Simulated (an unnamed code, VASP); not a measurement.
## Cross-check of As2O5 between VASP and the unnamed code

Wanted: the spread between two codes on one cell, functional and k mesh. Of the first pair: The structure shown is the start of the unnamed-code relaxation below; VASP solves that cell, so the two are compared at the walk's first step.

Calculated with the unnamed code; plane waves, with VASP 6.6.1 beside it; PBE.

### 1. Set-up

It takes space group P2_12_12_1 (No. 19, orthorhombic). Conventional cell: a = 4.626 Å, b = 8.449 Å, c = 8.646 Å, α = 90.00°, β = 90.00°, γ = 90.00°. Nearest to As lie 6 O at 1.77 to 1.84 Å. Nearest to As lie 4 O at 1.65 to 1.70 Å. Nearest to O lie 2 As at 1.77 to 1.80 Å. O has 2 As at 1.66 to 1.84 Å nearest. Nearest to O lie 2 As at 1.65 to 1.83 Å. Nearest to O lie 2 As at 1.70 to 1.84 Å. Farther neighbours and most contacts between anions are not listed.

### 2. The unnamed code: relaxation, PBE

The unnamed code runs on its default PAW (the set named soft_2) files.

The two programs are compared at the cell with which this relaxation starts, whose forces are those of its first step.

input.yaml

```yaml
crystal:
  lattice:
    - [4.626, 0.0, 0.0]
    - [0.0, 8.449, 0.0]
    - [0.0, 0.0, 8.646]
  atoms:
    - { symbol: As, position: [0.622, 0.3476, 0.5984] }
    - { symbol: As, position: [0.122, 0.1524, 0.4016] }
    - { symbol: As, position: [0.878, 0.6524, 0.0984] }
    - { symbol: As, position: [0.378, 0.8476, 0.9016] }
    - { symbol: As, position: [0.6162, 0.9673, 0.2162] }
    - { symbol: As, position: [0.1162, 0.5327, 0.7838] }
    - { symbol: As, position: [0.8838, 0.0327, 0.7162] }
    - { symbol: As, position: [0.3838, 0.4673, 0.2838] }
    - { symbol: O, position: [0.9053, 0.3151, 0.46] }
    - { symbol: O, position: [0.4053, 0.1849, 0.54] }
    - { symbol: O, position: [0.5947, 0.6849, 0.96] }
    - { symbol: O, position: [0.0947, 0.8151, 0.04] }
    - { symbol: O, position: [0.1385, 0.6074, 0.2535] }
    - { symbol: O, position: [0.6385, 0.8926, 0.7465] }
    - { symbol: O, position: [0.3615, 0.3926, 0.7535] }
    - { symbol: O, position: [0.8615, 0.1074, 0.2465] }
    - { symbol: O, position: [0.667, 0.4832, 0.1682] }
    - { symbol: O, position: [0.167, 0.0168, 0.8318] }
    - { symbol: O, position: [0.833, 0.5168, 0.6682] }
    - { symbol: O, position: [0.333, 0.9832, 0.3318] }
    - { symbol: O, position: [0.2887, 0.2763, 0.2513] }
    - { symbol: O, position: [0.7887, 0.2237, 0.7487] }
    - { symbol: O, position: [0.2113, 0.7237, 0.7513] }
    - { symbol: O, position: [0.7113, 0.7763, 0.2487] }
    - { symbol: O, position: [0.4476, 0.4945, 0.4746] }
    - { symbol: O, position: [0.9476, 0.0055, 0.5254] }
    - { symbol: O, position: [0.0524, 0.5055, 0.9746] }
    - { symbol: O, position: [0.5524, 0.9945, 0.0254] }
kpoints:
  mp_grid: { grid: [6, 4, 4] }
scf:
  occupations: { method: fermi_dirac, width: 0.02 }
hamiltonian:
  xc: pbe
  pseudopotentials: { kind: paw }
output:
  forces: true
relax:
  f_tol: 0.01
  max_steps: 50
  cell: {}
```

Started as:

```
dft run input.yaml --threads 4 --pin off --max-ram 10240MiB --backend cpu --events-out ev --progress --plain --runs-dir out
```

Numbers of over 12 decimals in the logs are rounded to 6 here.

The log of the run:

```text
Engine: dft, aarch64-unknown-linux-gnu
Pseudopotentials: kind: paw
Pseudopotential: As, paw, valence charge 15, recommended cutoff 420 eV (normal), As.paw
Pseudopotential: O, paw, valence charge 6, recommended cutoff 420 eV (normal), O.paw
Functional definition: PBE
  parameter kappa = 0.804
  parameter beta = 0.066725
  exchange = pbe_x(kappa = kappa, mu = beta*pi^2/3)
  correlation = pbe_c(beta = beta)
Crystal: 28 atoms, lattice volume = 337.930 Å³
Basis set: ecut = 420 eV, 6595 PW (Γ), exchange–correlation on 64×120×120 points (8 copies of the dense FFT grid, shifted against one another)
Bands: 148, of which v1, the nominal top of the filled ones, is band 120 counted from 1 (119 counted from 0)
Symmetry: 4 space group operations
Space group: P212121 (ITA 19), of the structure as read, at distance tolerance 7.0e-5 Å
k-points: 36 of 96 (time reversal used)
Non-local potential: As, projectors of the file, l = 0: 2, l = 1: 2, l = 2: 3, l = 3: 1
Non-local potential: O, projectors of the file, l = 0: 2, l = 1: 2, l = 2: 1
PAW form: soft (Blöchl's): semilocal exchange-correlation on the pseudo side does not see the compensation charge
PAW one-centre angular grid: As, 590 points (default); XC on 64 Gauss nodes
PAW one-centre angular grid: O, 110 points (default); XC on 64 Gauss nodes
Initial density: superposition of atomic densities (neutral atoms: chi_scale 0, normalization atom), corrected by the library's trained network
Initial wavefunctions: pseudopotential atomic-orbital guess
Functional: x = pbe(κ = 0.804, μ = 0.219515), c = pbe(β = 0.066725)
SCF iter   1: F=—  HF=-50177.064445 eV  |F-HF|=—  |Δ(HF+E_count)|=         —  Δρ=3.18e-3  dr2=3.00e-2  ethr=1.77e-3  ⟨swp⟩=5.6  Hψ=21587  notcnv=0  defer=348
preconditioner: auto → Resta (q_TF=auto, 2.577 Å⁻¹)  ε∞=3.7  [insulator: Δε(μ)=2.120 eV  Ē_g=15.618 eV  σ=0.020 eV  W_gap=1.00  n_scr=90 (ndim 8)  ℏωp=25.6 eV  f_vac=0.185  D(μ)=0.00/eV (n_scr^D=0)  ε∞_Penn≈3.7]
SCF iter   2: F=—  HF=-50177.060783 eV  |F-HF|=—  |Δ(HF+E_count)|=   3.66e-3  Δρ=1.36e-3  dr2=4.19e-3  ethr=1.25e-5  ⟨swp⟩=2.0  Hψ=8276  notcnv=0  defer=736
SCF iter   3: F=—  HF=-50177.062072 eV  |F-HF|=—  |Δ(HF+E_count)|=   1.29e-3  Δρ=5.60e-4  dr2=1.12e-3  ethr=1.75e-6  ⟨swp⟩=2.0  Hψ=6656  notcnv=0  defer=736
SCF iter   4: F=—  HF=-50177.062367 eV  |F-HF|=—  |Δ(HF+E_count)|=   2.95e-4  Δρ=1.43e-4  dr2=8.65e-5  ethr=4.65e-7  ⟨swp⟩=2.0  Hψ=6724  notcnv=0  defer=736
SCF iter   5: F=—  HF=-50177.062488 eV  |F-HF|=—  |Δ(HF+E_count)|=   1.21e-4  Δρ=7.59e-5  dr2=2.19e-5  ethr=3.60e-8  ⟨swp⟩=2.0  Hψ=8912  notcnv=0  defer=736
SCF iter   6: F=—  HF=-50177.062488 eV  |F-HF|=—  |Δ(HF+E_count)|=   8.63e-8  Δρ=3.27e-5  dr2=3.46e-6  ethr=9.11e-9  ⟨swp⟩=2.6  Hψ=8260  notcnv=0  defer=736
SCF iter   7: F=—  HF=-50177.062489 eV  |F-HF|=—  |Δ(HF+E_count)|=   2.86e-7  Δρ=1.55e-5  dr2=8.59e-7  ethr=1.44e-9  ⟨swp⟩=2.0  Hψ=8630  notcnv=0  defer=736
SCF iter   8: F=-50177.062489 eV  HF=-50177.062489 eV  |F-HF|=1.21e-8  |Δ(HF+E_count)|=   3.68e-8  Δρ=3.45e-6  dr2=5.89e-8  ethr=4.17e-11  ⟨swp⟩=3.0  Hψ=20305  notcnv=0
SCF 1 converged in 8 iterations: F = -50177.062489 eV  dr2 = 5.89e-8
  greatest PAW one-centre occupation: 1.000 electrons in one spin orbital (limit 2), on the As atom at site 2 (counted from 0), in its partial waves of l = 2
relax step   1: F+E_penalty+E_count = -50177.06248853 eV  Δ(F+E_penalty+E_count) = +0.000e0 eV  max|allowed force component| = 1.139e0 eV/Å  Δτ_max = 0.0000 Å  P = +11.637 GPa  Ω = 337.930 Å³  (8 SCF iters, dr2 threshold 1.00e-7 eV, accepted)
[...]
relax step  16: F+E_penalty+E_count = -50177.96716498 eV  Δ(F+E_penalty+E_count) = +2.564e-4 eV  max|allowed force component| = 7.325e-3 eV/Å  Δτ_max = 0.0204 Å  P = -0.024 GPa  Ω = 359.186 Å³  energy of the carried Pulay correction = -4.388e-4 eV  (9 SCF iters, dr2 threshold 8.21e-9 eV, accepted)
[...]
relax step  17: F+E_penalty+E_count = -50177.96764150 eV  Δ(F+E_penalty+E_count) = -4.765e-4 eV  max|allowed force component| = 7.325e-3 eV/Å  Δτ_max = 0.0000 Å  P = -0.024 GPa  Ω = 359.186 Å³  stress off target by 3.25e-2 GPa  SCF on the basis re-selected at this cell (its energy is not comparable with the rows above)  (5 SCF iters)
basis re-selected at this cell: Δ(F+E_penalty+E_count) = -4.765e-4 eV, ΔP = +0.001 GPa vs the last step (what re-selecting the basis moved, of the pressure what is left beyond the Pulay correction that the steps carried, after the strain that the cell walked since its last selection, with what the two solves' SCF thresholds leave and, on support functions, any second-order correction that the steps lacked; it is no m [...]
SCF converged after 5 iterations
Free energy (F): -50177.967641 eV
Harris-Foulkes:  -50177.967641 eV  (|F-HF|=3.13e-10)
Internal energy: -50177.967641 eV  (E = F + TS)
E sigma→0 (E₀):  -50177.967641 eV
Fermi energy:    5.809880 eV
--- Per-component energies (eV) ---
  E_band       = -2900.625783
  E_kinetic    = 4322.111622
  E_local      = -28534.607844  (includes V_loc(G=0)·N_el)
  E_nonlocal   = -4345.373992
  E_hartree    = 13554.335611
  E_xc         = -2087.316457
  E_vxc        = -2492.081568  (∫ρ·V_xc dr)
  E_paw        = -17905.512445  (= ΣΔE_a)
  E_vpaw       = 1040.605756  (= ΣTr[D̂ρ^β])
  E_aug_tail   = 0.048618  (compensation charges beyond the density's cutoff)
  E_ewald      = -15181.652754
  E_smearing   = -0.000000  (= −TS)
  E_closure    = -0.000000  (closes the sum)
  Σ components = -50177.967641   (vs F -50177.967641, Δ=0.00e0)
--- Forces (eV/Å), atoms counted from 1 ---
  atom   1  As    -0.00059694     0.00068973     0.00394461
  atom   2  As    -0.00059694    -0.00068973    -0.00394461
  atom   3  As     0.00059694    -0.00068973     0.00394461
  atom   4  As     0.00059694     0.00068973    -0.00394461
  atom   5  As     0.00234593     0.00024436     0.00464113
  atom   6  As     0.00234593    -0.00024436    -0.00464113
  atom   7  As    -0.00234593    -0.00024436     0.00464113
  atom   8  As    -0.00234593     0.00024436    -0.00464113
  atom   9  O     -0.00298736    -0.00431891     0.00732542
  atom  10  O     -0.00298736     0.00431891    -0.00732542
  atom  11  O      0.00298736     0.00431891     0.00732542
  atom  12  O      0.00298736    -0.00431891    -0.00732542
  atom  13  O      0.00054245     0.00020423    -0.00300911
  atom  14  O      0.00054245    -0.00020423     0.00300911
  atom  15  O     -0.00054245    -0.00020423    -0.00300911
  atom  16  O     -0.00054245     0.00020423     0.00300911
  atom  17  O     -0.00434261     0.00501597     0.00408037
  atom  18  O     -0.00434261    -0.00501597    -0.00408037
  atom  19  O      0.00434261    -0.00501597     0.00408037
  atom  20  O      0.00434261     0.00501597    -0.00408037
  atom  21  O     -0.00081850    -0.00133597     0.00111501
  atom  22  O     -0.00081850     0.00133597    -0.00111501
  atom  23  O      0.00081850     0.00133597     0.00111501
  atom  24  O      0.00081850    -0.00133597    -0.00111501
  atom  25  O      0.00030305    -0.00085285    -0.00216435
  atom  26  O      0.00030305     0.00085285     0.00216435
  atom  27  O     -0.00030305     0.00085285    -0.00216435
  atom  28  O     -0.00030305    -0.00085285     0.00216435
  max |Σ_I F_I| component: 8.67e-19 eV/Å
--- Stress (GPa, compression-positive) ---
       -0.015089       0.000000       0.000000
        0.000000      -0.023085       0.000000
        0.000000       0.000000      -0.032470
  P = ⅓ Tr σ = -0.0235 GPa (-0.235 kbar)
--- Relaxed structure (14 steps of the walk, 13 accepted, 3 SCFs on fresh bases) ---
  F+E_penalty+E_count = -50177.96764150 eV   max|allowed force component| = 7.325e-3 eV/Å   (the final SCF, on the basis selected at the relaxed cell)
  cell:  # Å, volume = 359.1865 Å³
    - [4.699398, 0.0, 0.0]
    - [0.0, 8.732861, 0.0]
    - [0.0, 0.0, 8.752280]
  atoms:
    - { symbol: As, position: [0.625053, 0.347253, 0.597069] }
    - { symbol: As, position: [0.125053, 0.152747, 0.402931] }
    - { symbol: As, position: [0.874947, 0.652747, 0.097069] }
    - { symbol: As, position: [0.374947, 0.847253, 0.902931] }
    - { symbol: As, position: [0.624195, 0.965960, 0.216059] }
    - { symbol: As, position: [0.124195, 0.534040, 0.783941] }
    - { symbol: As, position: [0.875805, 0.034040, 0.716059] }
    - { symbol: As, position: [0.375805, 0.465960, 0.283941] }
    - { symbol: O, position: [0.877833, 0.307793, 0.444268] }
    - { symbol: O, position: [0.377833, 0.192207, 0.555732] }
    - { symbol: O, position: [0.622167, 0.692207, 0.944268] }
    - { symbol: O, position: [0.122167, 0.807793, 0.055732] }
    - { symbol: O, position: [0.108072, 0.596076, 0.264490] }
    - { symbol: O, position: [0.608072, 0.903924, 0.735510] }
    - { symbol: O, position: [0.391928, 0.403924, 0.764490] }
    - { symbol: O, position: [0.891928, 0.096076, 0.235510] }
    - { symbol: O, position: [0.647012, 0.483867, 0.155803] }
    - { symbol: O, position: [0.147012, 0.016133, 0.844197] }
    - { symbol: O, position: [0.852988, 0.516133, 0.655803] }
    - { symbol: O, position: [0.352988, 0.983867, 0.344197] }
    - { symbol: O, position: [0.298906, 0.274287, 0.254268] }
    - { symbol: O, position: [0.798906, 0.225713, 0.745732] }
    - { symbol: O, position: [0.201094, 0.725713, 0.754268] }
    - { symbol: O, position: [0.701094, 0.774287, 0.245732] }
    - { symbol: O, position: [0.450819, 0.495632, 0.475433] }
    - { symbol: O, position: [0.950819, 0.00436826, 0.524567] }
    - { symbol: O, position: [0.049181, 0.504368, 0.975433] }
    - { symbol: O, position: [0.549181, 0.995632, 0.024567] }
```

The job ended after 16 min (4 threads of Arm Neoverse V1, shared host; peak memory 2.2 GiB).

[end of part 1 of 3]

[Lines on the potential files, build, host, timing and source positions are cut from VASP's logs without a mark.]

[Logs are printed without paths, hosts, clocks, repeated set-up lines and the standing remarks that a program may print on its own settings, such as how far it seeks lower states.]

[Hosts, paths, dates, database ids (printed as entryN), source tags and the programs' standing remarks are cut or masked in the printed files.]

[VASP runs that did not converge can be left out without a line of their own.]
